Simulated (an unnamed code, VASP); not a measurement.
**Cross-check of Li5O3 (O_Li) between VASP and the unnamed code**

One calculation is typed for both programs; each brings its own data sets. How far apart do they land? The cell is taken from a series of runs on this material, whose earlier steps may have relaxed, scaled, displaced or heated it; both programs get it as it stands.

Program: the unnamed code. Level of theory: plane waves, with VASP 6.6.1 beside it; PBE0. Results are calculated unless marked as measured.

**1. Starting point**

The cell holds 24 atoms: 9 O and 15 Li. Cell: a = 6.477 Å, b = 6.477 Å, c = 6.477 Å, α = 60.0°, β = 60.0°, γ = 60.0°. It derives from Li2O (Li2O (Fm-3m)). Nearest the centre at fractional (0.375, 0.375, 0.375): O1 at 0.51 Å, Li20 at 1.42 Å, Li12 at 1.81 Å, Li16 at 1.81 Å, Li18 at 2.00 Å, Li22 at 2.00 Å, O7 at 2.21 Å, O9 at 2.22 Å. The cell carries charge −2.

Structure file:

```
O Li
1.0
     0.00000    4.57997    4.57997
     4.57997    0.00000    4.57997
     4.57997    4.57997    0.00000
O Li
9 15
Direct
  0.34342 0.42886 0.29960
  0.00086 0.98490 0.04190
  0.02789 0.98746 0.49797
  0.00098 0.47310 0.04171
  0.94949 0.50056 0.55007
  0.49084 0.99524 0.01947
  0.51113 0.95658 0.52321
  0.57705 0.49669 0.93017
  0.51119 0.50979 0.52314
  0.13409 0.11278 0.14102
  0.38482 0.37605 0.88336
  0.18070 0.17765 0.53973
  0.38852 0.86507 0.38207
  0.09543 0.61899 0.16733
  0.38474 0.85643 0.88337
  0.18074 0.60251 0.53981
  0.86332 0.35505 0.40746
  0.59799 0.15677 0.15645
  0.90540 0.35539 0.88445
  0.52089 0.22097 0.53786
  0.86330 0.87489 0.40750
  0.59786 0.58936 0.15658
  0.86489 0.88695 0.86147
  0.62745 0.62939 0.61450
```

**2. The unnamed code: single point, PBE0**

The unnamed code runs on its default PAW (the set named soft_2) files.

With cell and atoms fixed, the geometry can't cause a difference; cores, projectors, grids and the points listed under the comparison can.

input.yaml reads:

```yaml
crystal:
  checkpoint: "../qm2_M1.relax.run"
  host: checkpoint
total_charge: -2
basis:
  ecutwfc: 420
  xc_grid: 2
hamiltonian:
  xc: pbe0
kpoints:
  mp_grid: { grid: [1, 1, 1] }
magnetization:
  spin_polarized: true
  initial_magnetization: 1
  spin_locking: { lock_magnetization: hard }
scf:
  occupations: { method: fermi_dirac, width: 0.01 }
  max_iter: 100
output:
  forces: true
  charged_corrections:
    epsilon: 2.94
    static_epsilon: 7.46
    defect_position: [0.375, 0.375, 0.375]
  eigenvalues: true
  eigenstates: { localisation: true }
  populations: true
  efg: {}
  write_density: true
  write_potential: true
  volumetric_format: npy
checkpoint:
  read: "../qm2_M1.relax.run"
  write: "../qm2_M1.hyb.run"
  compress: false
  write_wavefunctions: false
  write_every: 100000
```

On the command line:

```sh
dft run input.yaml --threads 4 --pin off --max-ram 9420MiB --backend cpu --events-out ev --progress --plain --runs-dir out
```

Numbers of over 12 decimals in the logs are rounded to 6 here.

The program printed:

```text
Warning: checkpoint.read: hamiltonian.xc differs: saved pbesol, current pbe0; the SCF iterates under this deck's functional from the saved state
crystal.checkpoint: the structure is that of <dir>, a `relax` run, at its step 12: its result, under pbesol at a charge of -2 e; 24 atoms read, 0 with a starting moment; this deck's functional is pbe0; crystal.structure_sha256 for this input is
Engine: dft, aarch64-unknown-linux-gnu
Pseudopotentials: kind: paw
Pseudopotential: O, paw, valence charge 6, recommended cutoff 420 eV (normal), O.paw
Pseudopotential: Li, paw, valence charge 3, recommended cutoff 420 eV (normal), Li.paw
Functional definition: PBE0
  parameter a = 0.25
  parameter kappa = 0.804
  parameter beta = 0.066725
  exchange = (1 - a)*pbe_x(kappa = kappa, mu = beta*pi^2/3) + a*exact_x
  correlation = pbe_c(beta = beta)
Crystal: 24 atoms, lattice volume = 192.140 Å³
Basis set: ecut = 420 eV, 3719 PW (Γ), exchange–correlation on 90×90×90 points (8 copies of the dense FFT grid, shifted against one another)
Bands: 75, of which v1, the nominal top of the filled ones, is band 51 counted from 1 (50 counted from 0)
Symmetry: 1 space group operations
Space group: P1 (ITA 1), of the structure as read, at distance tolerance 5.8e-5 Å
Magnetic group: BNS 1.1 (UNI 1), of the structure as read, at distance tolerance 5.8e-5 Å
k-points: 1
Non-local potential: O, projectors of the file, l = 0: 2, l = 1: 2, l = 2: 1
Non-local potential: Li, projectors of the file, l = 0: 3, l = 1: 2, l = 2: 1
PAW form: soft (Blöchl's): semilocal exchange-correlation on the pseudo side does not see the compensation charge
PAW frozen core: O, regenerated for the run's functional, and the local potential with it (the file was generated under x = pbe(κ = 0.804, μ = 0.219515), c = pbe(β = 0.066725))
PAW one-centre angular grid: O, 110 points (default); XC on 64 Gauss nodes
PAW one-centre angular grid: Li, 110 points (default); XC on 64 Gauss nodes
Initial density: read from a saved state, or passed on in memory by an earlier SCF of this step, an earlier step, the calling program or the single point that the run made first
Starting moments: Σ|m| = 1 μB on 24 of 24 sites; this step starts from the density that it was given
Initial wavefunctions: pseudopotential atomic-orbital guess
Functional: x = pbe(κ = 0.804, μ = 0.219515), c = pbe(β = 0.066725), warm-up for x = 0.75 pbe(κ = 0.804, μ = 0.219515) + 0.25 exact, c = pbe(β = 0.066725)
iter 1 solved again at ethr=2.51e-4 eV; its pass at ethr=1.00e-1 eV (dr2=2.54e-1 eV) is discarded
SCF iter   1: F=—  HF=-8183.064529 eV  |F-HF|=—  |Δ(HF+E_count)|=         —  Δρ=6.56e-3 (↑6.56e-3 ↓6.51e-3)  dr2=2.63e-1  dr2_m=3.33e-4  M=1.000 μB ∫|m|=1.132 μB  β_m=0.30  ethr=2.51e-4  ⟨swp⟩=3.0  Hψ=931  notcnv=0
preconditioner: auto → none  [insulator: Δε(μ)=2.829 eV  Ē_g=15.079 eV  σ=0.010 eV  W_gap=1.00  n_scr=58 (ndim 8)  ℏωp=22.6 eV  f_vac=0.003  D(μ)=0.00/eV (n_scr^D=0)]
iter 2 solved again at ethr=5.36e-6 eV; its pass at ethr=2.51e-4 eV (dr2=5.41e-3 eV) is discarded
SCF iter   2: F=—  HF=-8182.989781 eV  |F-HF|=—  |Δ(HF+E_count)|=   7.47e-2  Δρ=1.16e-3 (↑1.06e-3 ↓1.16e-3)  dr2=5.26e-3  dr2_m=1.03e-4  M=1.000 μB ∫|m|=1.133 μB  β_m=0.32  ethr=5.36e-6  ⟨swp⟩=7.5  Hψ=742  notcnv=0  defer=2
SCF iter   3: F=—  HF=-8182.985154 eV  |F-HF|=—  |Δ(HF+E_count)|=   4.63e-3  Δρ=6.06e-4 (↑6.00e-4 ↓6.06e-4)  dr2=1.15e-3  dr2_m=3.21e-5  M=1.000 μB ∫|m|=1.132 μB  β_m=0.48  ethr=5.21e-6  ⟨swp⟩=3.5  Hψ=330  notcnv=0  defer=1
SCF iter   4: F=—  HF=-8182.983987 eV  |F-HF|=—  |Δ(HF+E_count)|=   1.17e-3  Δρ=7.82e-4 (↑4.72e-4 ↓7.82e-4)  dr2=3.00e-3  dr2_m=7.54e-5  M=1.000 μB ∫|m|=1.131 μB  β_m=0.37  ethr=1.14e-6  ⟨swp⟩=4.0  Hψ=434  notcnv=0
SCF iter   5: F=-8182.983374 eV  HF=-8182.983373 eV  |F-HF|=4.67e-7  |Δ(HF+E_count)|=   6.14e-4  Δρ=6.98e-5 (↑6.98e-5 ↓6.16e-5)  dr2=1.17e-5  dr2_m=2.71e-6  M=1.000 μB ∫|m|=1.131 μB  ethr=1.14e-6  ⟨swp⟩=4.0  Hψ=333  notcnv=0
SCF 1 stopped early in 5 iterations: F = -8182.983374 eV  dr2 = 1.17e-5
  greatest PAW one-centre occupation: 1.001 electrons in one spin orbital (limit 2), on the Li atom at site 22 (counted from 0), in its partial waves of l = 0
Initial density: handed on by an earlier stage of this run
Initial wavefunctions: those handed on with the density
Functional: x = 0.75 pbe(κ = 0.804, μ = 0.219515) + 0.25 exact, c = pbe(β = 0.066725)
Exchange kernel: α = 0.2500, full range, Wigner–Seitz truncation, v(0) = 1154.3128 eV·Å³, q-mesh 1×1×1, nearest image of the exchange supercell L = 6.48 Å, pair-density grid 27×27×27, without the augmentation charges, whose exchange is taken in its separable form (sized by the pseudopotential files, 36×36×36 at the most)
Frozen-core exchange: fock
[...]
atom   6  O      0.02293656    -0.02044000    -0.02463349
  atom   7  Li     0.00281783     0.02373560    -0.00378261
  atom   8  Li     0.02622790     0.06508869    -0.02666855
  atom   9  O     -0.00204834    -0.01276402     0.03023727
  atom  10  Li    -0.02868984     0.01841267    -0.01445468
  atom  11  Li    -0.02994041    -0.02949239    -0.00887735
  atom  12  O      0.00427473     0.06940664    -0.00341893
  atom  13  Li     0.04140418     0.02817567     0.03405131
  atom  14  Li     0.00853144    -0.00515074     0.01024127
  atom  15  O     -0.01582157     0.00954170     0.01255534
  atom  16  Li     0.00608435    -0.08375250    -0.00553618
[...]
atom   4  Li V_zz =    -0.214949   η = 0.2118   by run symmetry: allowed
            electrostatic potential = -167.220259 V   contact ρ = 94.193034 e/Å³   contact ρ_s (e/Å³): all electrons -0.009729, valence -0.009743
  atom   5  Li V_zz =    +0.456103   η = 0.6552   by run symmetry: allowed
            electrostatic potential = -167.227133 V   contact ρ = 94.261433 e/Å³   contact ρ_s (e/Å³): all electrons -0.019213, valence -0.018780
  atom   6  O  V_zz =    -1.310359   η = 0.9311   by run symmetry: allowed
            electrostatic potential = -619.866305 V   contact ρ = 2150.106579 e/Å³   contact ρ_s (e/Å³): all electrons +0.008785, valence +0.007707
  atom   7  Li V_zz =    -0.153143   η = 0.9444   by run symmetry: allowed
            electrostatic potential = -167.717996 V   contact ρ = 94.316602 e/Å³   contact ρ_s (e/Å³): all electrons -0.000287, valence -0.000291
  atom   8  Li V_zz =    +0.350619   η = 0.5873   by run symmetry: allowed
            electrostatic potential = -167.779769 V   contact ρ = 94.312933 e/Å³   contact ρ_s (e/Å³): all electrons -0.014944, valence -0.015256
  atom   9  O  V_zz =    +0.719822   η = 0.7260   by run symmetry: allowed
            electrostatic potential = -619.975364 V   contact ρ = 2150.451842 e/Å³   contact ρ_s (e/Å³): all electrons -0.019914, valence -0.019632
  atom  10  Li V_zz =    -0.215228   η = 0.2061   by run symmetry: allowed
            electrostatic potential = -167.217379 V   contact ρ = 94.192804 e/Å³   contact ρ_s (e/Å³): all electrons -0.009743, valence -0.009756
  atom  11  Li V_zz =    +0.455977   η = 0.6578   by run symmetry: allowed
            electrostatic potential = -167.226149 V   contact ρ = 94.261271 e/Å³   contact ρ_s (e/Å³): all electrons -0.019204, valence -0.018769
  atom  12  O  V_zz =    -0.704130   η = 0.5136   by run symmetry: allowed
            electrostatic potential = -620.277347 V   contact ρ = 2152.181536 e/Å³   contact ρ_s (e/Å³): all electrons +0.248102, valence +0.622335
  atom  13  Li V_zz =    +0.221521   η = 0.9954   by run symmetry: allowed
            electrostatic potential = -167.359488 V   contact ρ = 94.275950 e/Å³   contact ρ_s (e/Å³): all electrons -0.004311, valence -0.004299
  atom  14  Li V_zz =    +0.297757   η = 0.2993   by run symmetry: allowed
            electrostatic potential = -167.184741 V   contact ρ = 94.162490 e/Å³   contact ρ_s (e/Å³): all electrons -0.025777, valence -0.025598
  atom  15  O  V_zz =    -1.169255   η = 0.7539   by run symmetry: allowed
            electrostatic potential = -619.932664 V   contact ρ = 2150.311252 e/Å³   contact ρ_s (e/Å³): all electrons -0.004306, valence -0.005600
  atom  16  Li V_zz =    -0.216038   η = 0.7042   by run symmetry: allowed
            electrostatic potential = -168.261482 V   contact ρ = 94.411119 e/Å³   contact ρ_s (e/Å³): all electrons -0.013699, valence -0.013843
  atom  17  Li V_zz =    -0.699254   η = 0.9793   by run symmetry: allowed
            electrostatic potential = -167.200761 V   contact ρ = 94.388538 e/Å³   contact ρ_s (e/Å³): all electrons -0.007334, valence -0.007201
  atom  18  O  V_zz =    -3.101981   η = 0.2478   by run symmetry: allowed
            electrostatic potential = -620.344984 V   contact ρ = 2150.387617 e/Å³   contact ρ_s (e/Å³): all electrons -0.033065, valence -0.035032
  atom  19  Li V_zz =    +0.221694   η = 0.9941   by run symmetry: allowed
            electrostatic potential = -167.360355 V   contact ρ = 94.276066 e/Å³   contact ρ_s (e/Å³): all electrons -0.004308, valence -0.004296
  atom  20  Li V_zz =    +0.299143   η = 0.3003   by run symmetry: allowed
            electrostatic potential = -167.184034 V   contact ρ = 94.162729 e/Å³   contact ρ_s (e/Å³): all electrons -0.025789, valence -0.025607
  atom  21  O  V_zz =    +5.773448   η = 0.3249   by run symmetry: allowed
            electrostatic potential = -620.195988 V   contact ρ = 2153.566326 e/Å³   contact ρ_s (e/Å³): all electrons +0.657185, valence +1.293850
  atom  22  Li V_zz =    -0.242267   η = 0.5879   by run symmetry: allowed
            electrostatic potential = -166.738642 V   contact ρ = 94.092532 e/Å³   contact ρ_s (e/Å³): all electrons +0.000272, valence +0.000273
  atom  23  Li V_zz =    +0.246909   η = 0.2297   by run symmetry: allowed
            electrostatic potential = -170.147184 V   contact ρ = 94.991043 e/Å³   contact ρ_s (e/Å³): all electrons -0.040189, valence -0.036920
  atom  24  O  V_zz =    -3.101608   η = 0.2474   by run symmetry: allowed
            electrostatic potential = -620.345000 V   contact ρ = 2150.387463 e/Å³   contact ρ_s (e/Å³): all electrons -0.033053, valence -0.035012
--- Charged-cell corrections in eV (Makov–Payne, q = -2.000 e, ε = 2.940 of the electrons, 7.460 with the ions) ---
  F (periodic)     = -8183.863045  (uncorrected; the corrections below are reported, never added to it)
  E_corr1          = +4.903073  (monopole, q²α_M/2εL)
  F Makov-Payne    = n/a  (the rows are of the electrons' constant alone; dft place-levels tells what screens the charge)
  no potential alignment in this run, which stands beside a crystal: run the host's input off dft write-host-input, and read the two finished runs by dft place-levels (neither reads a slab, a wire or a sheet, whose cell leaves a vacuum)
--- Band table (eV) ---
  k-point 0 ↑: bands = [... 47 lower, 1.5728, 1.5999, 1.8278, 3.5402, 8.9003, 9.2223, 10.0160, 10.5525, ... 20 higher]
  k-point 0 ↓: bands = [... 47 lower, 1.6875, 1.7221, 2.1889, 7.7158, 9.0703, 9.2972, 10.0400, 10.5837, ... 20 higher]
--- Löwdin populations: 24 sites ---
  site symbol       q [e]    m [muB]
     0      O      7.1397     0.4718
     1     Li      2.2339    -0.0002
     2      O      7.4045     0.0001
     3     Li      2.2292    -0.0027
     4     Li      2.2291    -0.0032
     5      O      7.4135    -0.0003
     6     Li      2.2190    -0.0004
     7     Li      2.2304    -0.0043
     8      O      7.4044     0.0001
     9     Li      2.2292    -0.0027
    10     Li      2.2292    -0.0032
    11      O      7.3178     0.2087
    12     Li      2.2292    -0.0003
    13     Li      2.2312    -0.0038
    14      O      7.4071    -0.0006
    15     Li      2.2308    -0.0024
    16     Li      2.2334    -0.0017
    17      O      7.4454    -0.0009
    18     Li      2.2292    -0.0003
    19     Li      2.2312    -0.0038
    20      O      7.2111     0.3822
    21     Li      2.2344    -0.0009
    22     Li      2.2323    -0.0041
    23      O      7.4454    -0.0009
  spilling = 0.013459 (of n_electrons = 101.000000)
```

Elapsed: 15 s, on 4 threads of Arm Neoverse V1, shared host; peak memory 0.56 GiB.

Reading the cycles: dr2 is the Hartree energy of the density residual (eV), the measure of convergence; HF is the Harris–Foulkes estimate of the energy, which meets the free energy F at convergence.

(Part 1 of 2 ends here.)

[Lines on the potential files, build, host, timing and source positions are cut from VASP's logs without a mark.]

[Logs are printed without paths, hosts, clocks, repeated set-up lines and the standing remarks that a program may print on its own settings, such as how far it seeks lower states.]

[Hosts, paths, dates, database ids (printed as entryN), source tags and the programs' standing remarks are cut or masked in the printed files.]

[VASP runs that did not converge can be left out without a line of their own.]
